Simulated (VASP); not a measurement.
# YSb (Fm-3m) in VASP: further runs

Runs on YSb. Level: PBEsol. Tasks: single point, relaxation of cell and atoms.

All numbers are computed with VASP 6.6.1; they aren't measurements. Logs are shortened: lines on timing, memory, paths and dates and some standing lists are left out, and cuts for length are marked.

**1. The crystal as given**

The structure is cubic, space group Fm-3m (No. 225). Conventional cell: a = 6.117 Å, b = 6.117 Å, c = 6.117 Å, α = 90.00°, β = 90.00°, γ = 90.00°. Y (site symmetry m-3m) is surrounded by 6 Sb at 3.06 Å. Sb (site symmetry m-3m) has 6 Y at 3.06 Å as nearest neighbours.

**2. Single point, PBEsol**

INCAR reads:

```
SYSTEM = YSb
PREC = Accurate
ENCUT = 520
EDIFF = 1E-7
ISMEAR = 0
SIGMA = 0.1
LREAL = .FALSE.
LASPH = .TRUE.
NELM = 80
ALGO = Normal
ISIF = 2
LWAVE = .FALSE.
LCHARG = .FALSE.
GGA = PS
NBANDS = 15
```

KPOINTS reads:

```
Automatic mesh
0
G
  12 12 12
  0 0 0
```

POSCAR reads:

```
YSb
1.0
    0.0000000000      3.0585135452      3.0585135452
    3.0585135452      0.0000000000      3.0585135452
    3.0585135452      3.0585135452      0.0000000000
Y Sb
1 1
Direct
    0.5000000000      0.5000000000      0.5000000000
    0.0000000000      0.0000000000      0.0000000000
```

Potentials or basis: VASP PAW PBE potentials, release 64 (Y_sv, Sb).

Run with:

```sh
cat potpaw_PBE.64/Y_sv/POTCAR potpaw_PBE.64/Sb/POTCAR > POTCAR
mpirun -np 1 vasp_std > vasp.out
```

OUTCAR:

```text
SYSTEM = YSb
   PREC = Accurate
   ENCUT = 520
   EDIFF = 1E-7
   ISMEAR = 0
   LREAL = .FALSE.
   LASPH = .TRUE.
   NELM = 80
   ISIF = 2
   GGA = PS

 ion  position               nearest neighbor table
   1  0.500  0.500  0.500-   2 3.06   2 3.06   2 3.06   2 3.06   2 3.06   2 3.06
   2  0.000  0.000  0.000-   1 3.06   1 3.06   1 3.06   1 3.06   1 3.06   1 3.06

  LATTYP: Found a face centered cubic cell.
 ALAT       =     6.1170270904

  Lattice vectors:

 A1 = (   0.0000000000,   3.0585135452,   3.0585135452)
 A2 = (   3.0585135452,   0.0000000000,   3.0585135452)
 A3 = (   3.0585135452,   3.0585135452,   0.0000000000)

Analysis of symmetry for initial positions (statically):
=====================================================================
 Subroutine PRICEL returns:
 Original cell was already a primitive cell.

 Routine SETGRP: Setting up the symmetry group for a
 face centered cubic supercell.

 Subroutine GETGRP returns: Found 48 space group operations
 (whereof 48 operations were pure point group operations)
 out of a pool of 48 trial point group operations.

The static configuration has the point symmetry O_h .

Analysis of symmetry for dynamics (positions and initial velocities):
=====================================================================
 Subroutine PRICEL returns:
 Original cell was already a primitive cell.

 Routine SETGRP: Setting up the symmetry group for a
 face centered cubic supercell.

 Subroutine GETGRP returns: Found 48 space group operations
 (whereof 48 operations were pure point group operations)
 out of a pool of 48 trial point group operations.

The dynamic configuration has the point symmetry O_h .

 Subroutine INISYM returns: Found 48 space group operations
 (whereof 48 operations are pure point group operations),
 and found     1 'primitive' translations

----------------------------------------------------------------------------------------

                                     Primitive cell

  volume of cell :      57.2218

  direct lattice vectors                    reciprocal lattice vectors
     0.000000000  3.058513545  3.058513545    -0.163478105  0.163478105  0.163478105
     3.058513545  0.000000000  3.058513545     0.163478105 -0.163478105  0.163478105
     3.058513545  3.058513545  0.000000000     0.163478105  0.163478105 -0.163478105

  length of vectors
     4.325391336  4.325391336  4.325391336     0.283152385  0.283152385  0.283152385

  position of ions in fractional coordinates (direct lattice)
     0.500000000  0.500000000  0.500000000
     0.000000000  0.000000000  0.000000000

  ion indices of the primitive-cell ions
   primitive index   ion index
                 1           1
                 2           2

[... 87 lines left out ...]
   EFERMI_NEDOS =   21; number of points for ismear=-14 and -15
   IALGO  =     38    algorithm
   IMIX   =      4    mixing-type and parameters
     AMIX     =   0.40;   BMIX     =  1.00
     AMIX_MAG =   1.60;   BMIX_MAG =  1.00
  volume/ion in A,a.u.               =      28.61       193.08
  Fermi-wavevector in a.u.,A,eV,Ry     =   1.070519  2.022988 15.592428  1.146011
  Thomas-Fermi vector in A             =   2.206232
   LORBIT       =      0    0 simple, 1 ext, 2 COOP (PROOUT), +10 PAW based schemes
   GGA     = PS    functional components
   LHFCALC =     F    Hartree Fock is set to
   AEXX    =    0.0000 exact exchange contribution
   IVDW    =     0    specifies the selected vdW correction
   LEPSILON=     F    determine dielectric tensor
   LRPA    =     F    only Hartree local field effects (RPA)
 non-spin polarized calculation
 Gauss-broadening in eV      SIGMA  =   0.10
  energy-cutoff  :      520.00
  volume of cell :       57.22
 maximum number of plane-waves:      1572
   NGX = 17   NGY = 17   NGZ = 17

 number of electron      16.0000000 magnetization

 Free energy of the ion-electron system (eV)
  ---------------------------------------------------
  ext. energy  EPLUGINS =         0.00000000
  ---------------------------------------------------
  free energy    TOTEN  =       -13.77987161 eV

  energy without entropy =      -13.77848414  energy(sigma->0) =      -13.77917787

 E-fermi :   5.2630     XC(G=0):  -9.9427

 val. band max:        5.2377986051   @ k =   0.5000   0.4167   0.0000
 cond. band min:       5.3529718443   @ k =   0.4167   0.3333   0.0000
 fundamental gap:      0.1151732392
 Fermi energy:         5.2630459406

 k-point     1 :       0.0000    0.0000    0.0000
  band No.  band energies     occupation
      1     -37.3865      2.00000
      2     -17.3813      2.00000
      3     -17.3813      2.00000
      4     -17.3813      2.00000
      5      -4.7170      2.00000
      6       6.0877      0.00000
      7       6.0877      0.00000
      8       6.0877      0.00000
      9       6.3407      0.00000
     10       6.3407      0.00000
     11       6.3407      0.00000
     12       7.0125      0.00000
     13       7.0125      0.00000
     14       9.4422      0.00000
[... 401 lines left out ...]
      2     -17.4890      2.00000
      3     -17.4087      2.00000
      4     -17.3910      2.00000
      5      -3.1844      2.00000
      6       1.3246      2.00000
      7       3.2025      2.00000
      8       3.5326      2.00000
      9       7.7789      0.00000
     10       8.1048      0.00000
     11       8.1826      0.00000
     12       9.8112      0.00000
     13      10.3920      0.00000
     14      11.0040      0.00000
     15      13.2813      0.00000

 [... further k-points ...]

------------------------ aborting loop because EDIFF is reached ----------------------------------------

  FORCE on cell =-STRESS in cart. coord.  units (eV):
  Direction    XX          YY          ZZ          XY          YZ          ZX
  --------------------------------------------------------------------------------------
  -------------------------------------------------------------------------------------
  Total        0.0246429      0.0246429      0.0246429      0.0000000      0.0000000     -0.0000000
  in kB        0.6899868      0.6899868      0.6899868      0.0000000      0.0000000     -0.0000000
  external PRESSURE =       0.6899868 kB  Pullay stress =       0.0000000 kB

 VOLUME and BASIS-vectors are now :
 -----------------------------------------------------------------------------
  energy-cutoff  :      520.00
  volume of cell :       57.22
      direct lattice vectors                 reciprocal lattice vectors
     0.000000000  3.058513545  3.058513545    -0.163478105  0.163478105  0.163478105
     3.058513545  0.000000000  3.058513545     0.163478105 -0.163478105  0.163478105
     3.058513545  3.058513545  0.000000000     0.163478105  0.163478105 -0.163478105

 POSITION                                       TOTAL-FORCE (eV/Angst)
 -----------------------------------------------------------------------------------
      3.05851      3.05851      3.05851        -0.000000     -0.000000     -0.000000
      0.00000      0.00000      0.00000         0.000000      0.000000      0.000000
 -----------------------------------------------------------------------------------
    total drift:                               -0.000000     -0.000000      0.000000

  FREE ENERGIE OF THE ION-ELECTRON SYSTEM (eV)
  ---------------------------------------------------
  free  energy   TOTEN  =       -13.7798716115 eV

  energy  without entropy=      -13.7784841374  energy(sigma->0) =      -13.77917787
```

OSZICAR:

```text
N       E                     dE             d eps       ncg     rms          rms(c)
DAV:   1     0.527875261494E+02    0.52788E+02   -0.69706E+03  2168   0.929E+02
DAV:   2    -0.103743817400E+02   -0.63162E+02   -0.59561E+02  2892   0.206E+02
DAV:   3    -0.144412345757E+02   -0.40669E+01   -0.40224E+01  3564   0.366E+01
DAV:   4    -0.145593857047E+02   -0.11815E+00   -0.11809E+00  2676   0.562E+00
DAV:   5    -0.145616864271E+02   -0.23007E-02   -0.23006E-02  3114   0.714E-01    0.264E+01
DAV:   6    -0.138551079189E+02    0.70658E+00   -0.84759E-01  2435   0.537E+00    0.188E+01
DAV:   7    -0.138086728368E+02    0.46435E-01   -0.57663E-01  3005   0.446E+00    0.369E+00
DAV:   8    -0.137814420107E+02    0.27231E-01   -0.15505E-01  2363   0.249E+00    0.449E-01
DAV:   9    -0.137798269471E+02    0.16151E-02   -0.98603E-03  2433   0.709E-01    0.197E-01
DAV:  10    -0.137798625882E+02   -0.35641E-04   -0.43532E-04  2827   0.153E-01    0.197E-01
DAV:  11    -0.137798752870E+02   -0.12699E-04   -0.75888E-05  2649   0.778E-02    0.901E-02
DAV:  12    -0.137798725155E+02    0.27714E-05   -0.38369E-06  2877   0.167E-02    0.138E-02
DAV:  13    -0.137798716597E+02    0.85580E-06   -0.12943E-06  3356   0.568E-03    0.363E-03
DAV:  14    -0.137798716115E+02    0.48174E-07   -0.26855E-08  1669   0.123E-03
   1 F= -.13779872E+02 E0= -.13779178E+02  d E =-.138747E-02
```

It took 24 s on 1 thread of Intel Xeon 6975P-C (Granite Rapids), shared host; peak memory 0.23 GiB.

What came out:

- Free energy: -13.7799 eV
- Pressure: 0.1 GPa
- Band gap on the k mesh: none (metal or under the smearing width)

Caveat: the PAW data sets were made with another functional, which shifts forces and pressure a little. The run has no spin-orbit coupling, so splittings on Sb are missing.

**3. Relaxation of cell and atoms, PBEsol**

This run uses another cell than the first one, of 29.65 Å³/atom, 1.036 times its volume.

INCAR reads:

```
PREC = Accurate
ENCUT = 600
EDIFF = 1E-6
ISMEAR = 0
SIGMA = 0.1
LREAL = False
LASPH = True
NELM = 100
ALGO = Fast
ISIF = 3
LWAVE = False
LCHARG = False
GGA = PS
IBRION = 2
NSW = 100
EDIFFG = -0.005
```

KPOINTS reads:

```
Automatic mesh
0
Gamma
  12 12 12
```

POSCAR reads:

```
YSb
1.0
    0.0000000000      3.0950000000      3.0950000000
    3.0950000000      0.0000000000      3.0950000000
    3.0950000000      3.0950000000      0.0000000000
Y Sb
1 1
Direct
    0.5000000000      0.5000000000      0.5000000000
    0.0000000000      0.0000000000      0.0000000000
```

Potentials or basis: VASP PAW PBE potentials, release 64 (Y_sv, Sb).

Run with:

```sh
cat potpaw_PBE.64/Y_sv/POTCAR potpaw_PBE.64/Sb/POTCAR > POTCAR
mpirun -np 1 vasp_std > vasp.out
```

It took 3.8 min on 1 thread of Intel Xeon 6975P-C (Granite Rapids), shared host; peak memory 0.3 GiB.

The run converged. Its results:

```yaml
Free_energy: -13.7802 eV
Relaxed_volume: 28.65 Å³/atom
Relaxed_cell: a = 4.327 Å, b = 4.327 Å, c = 4.327 Å, α = 60.00°, β = 60.00°, γ = 60.00°
Space_group_after_relaxing_to_0.05_Å: Fm-3m (No. 225)
Energy_gained_by_relaxing: 6.8 meV/atom
Ionic_steps: 14
Pressure_after_relaxing: 0.0 GPa
Band_gap_on_the_k_mesh: none (metal or under the smearing width)
```

The path:
```tsv
step	energy change (eV)	largest force (eV/Å)	pressure (GPa)	volume (Å³)
1	0.0000	0.0000	-2.07	59.29
2	-0.0082	0.0000	1.45	56.07
3	-0.0136	0.0000	0.05	57.28
4	-0.0136	0.0000	-0.05	57.32
5	-0.0136	0.0000	-0.06	57.32
6	-0.0136	0.0000	-0.06	57.31
7	-0.0136	0.0000	-0.03	57.31
8	-0.0136	0.0000	-0.03	57.31
9	-0.0136	0.0000	-0.03	57.31
10	-0.0136	0.0000	-0.03	57.31
11	-0.0136	0.0000	-0.04	57.31
12	-0.0136	0.0000	-0.04	57.31
13	-0.0136	0.0000	-0.04	57.31
14	-0.0136	0.0000	-0.02	57.30
```

Final structure:
```yaml
crystal:
  lattice:
    - [0.00000, 3.05989, 3.05989]
    - [3.05989, 0.00000, 3.05989]
    - [3.05989, 3.05989, 0.00000]
  atoms:
    - { symbol: Y, position: [0.50000, 0.50000, 0.50000] }
    - { symbol: Sb, position: [0.00000, 0.00000, 0.00000] }
```

Levels at points of the mesh, in eV from the Fermi level:
| k point | band 4 | band 5 | band 6 | band 7 | band 8 | band 9 | band 10 | band 11 | band 12 |
| --- | --- | --- | --- | --- | --- | --- | --- | --- | --- |
| (0.00, 0.00, 0.00) | -22.65 | -9.98 | 0.82 | 0.82 | 0.82 | 1.08 | 1.08 | 1.08 | 1.75 |
| (0.50, 0.00, 0.00) | -22.65 | -8.40 | -4.31 | -1.82 | -1.82 | 2.97 | 2.97 | 3.24 | 3.40 |
| (0.50, 0.50, 0.00) | -22.69 | -8.75 | -2.93 | -0.70 | -0.70 | -0.54 | 2.62 | 3.02 | 3.67 |

Caveat: the PAW data sets were made with another functional, which shifts forces and pressure a little.

**4. Single point, PBEsol**

This run uses another cell than the first one, of 29.65 Å³/atom, 1.036 times its volume.

INCAR reads:

```
  PREC = Accurate
  ENCUT = 520
  EDIFF = 1E-7
  ISMEAR = 0
  SIGMA = 0.1
  LREAL = F
  LASPH = T
  NELM = 100
  ALGO = Normal
  ISIF = 2
  LWAVE = F
  LCHARG = F
  GGA = PS
  NBANDS = 15
```

KPOINTS reads:

```
Automatic mesh
0
Gamma
  6 6 6
```

POSCAR is that of step 3.

Run with:

```sh
cat potpaw_PBE.64/Y_sv/POTCAR potpaw_PBE.64/Sb/POTCAR > POTCAR
mpirun -np 1 vasp_std > vasp.out
```

It took 22 s on 1 thread of Intel Xeon 6975P-C (Granite Rapids), shared host; peak memory 0.22 GiB.

The run converged. Its results:

```
Free energy            : -13.7597 eV
Pressure               : -2.1 GPa
Band gap on the k mesh : none (metal or under the smearing width)
```

Levels at points of the mesh, in eV from the Fermi level:
```
           k point  band 5  band 6  band 7  band 8  band 9  band 10  band 11  band 12
(0.00, 0.00, 0.00)   -9.67    0.94    0.94    0.94    1.26     1.26     1.26     1.88
(0.50, 0.00, 0.00)   -8.20   -4.02   -1.59   -1.59    3.06     3.06     3.30     3.51
(0.50, 0.50, 0.00)   -8.50   -2.71   -0.54   -0.54   -0.29     2.71     3.02     3.72
```

Caveat: the PAW data sets were made with another functional, which shifts forces and pressure a little.

**5. Overview**

```tsv
task	cell	k mesh	cutoff (eV)	gap on the mesh (eV)	pressure (GPa)
single point	Fm-3m, 28.61 Å³/atom	12 × 12 × 12	520	none	0.1
relaxation of cell and atoms	relaxed	12 × 12 × 12	600	none	0.0
single point	Fm-3m, 29.65 Å³/atom	6 × 6 × 6	520	none	-2.1
```

Alike in all rows: level PBEsol; potentials or basis VASP PAW PBE potentials, release 64 (Y_sv, Sb); no spin polarisation; smearing gaussian 0.1 eV.

Caveats: the PAW data sets were made with another functional, which shifts forces and pressure a little.

Absolute energies hang on the potentials; compare differences alone.
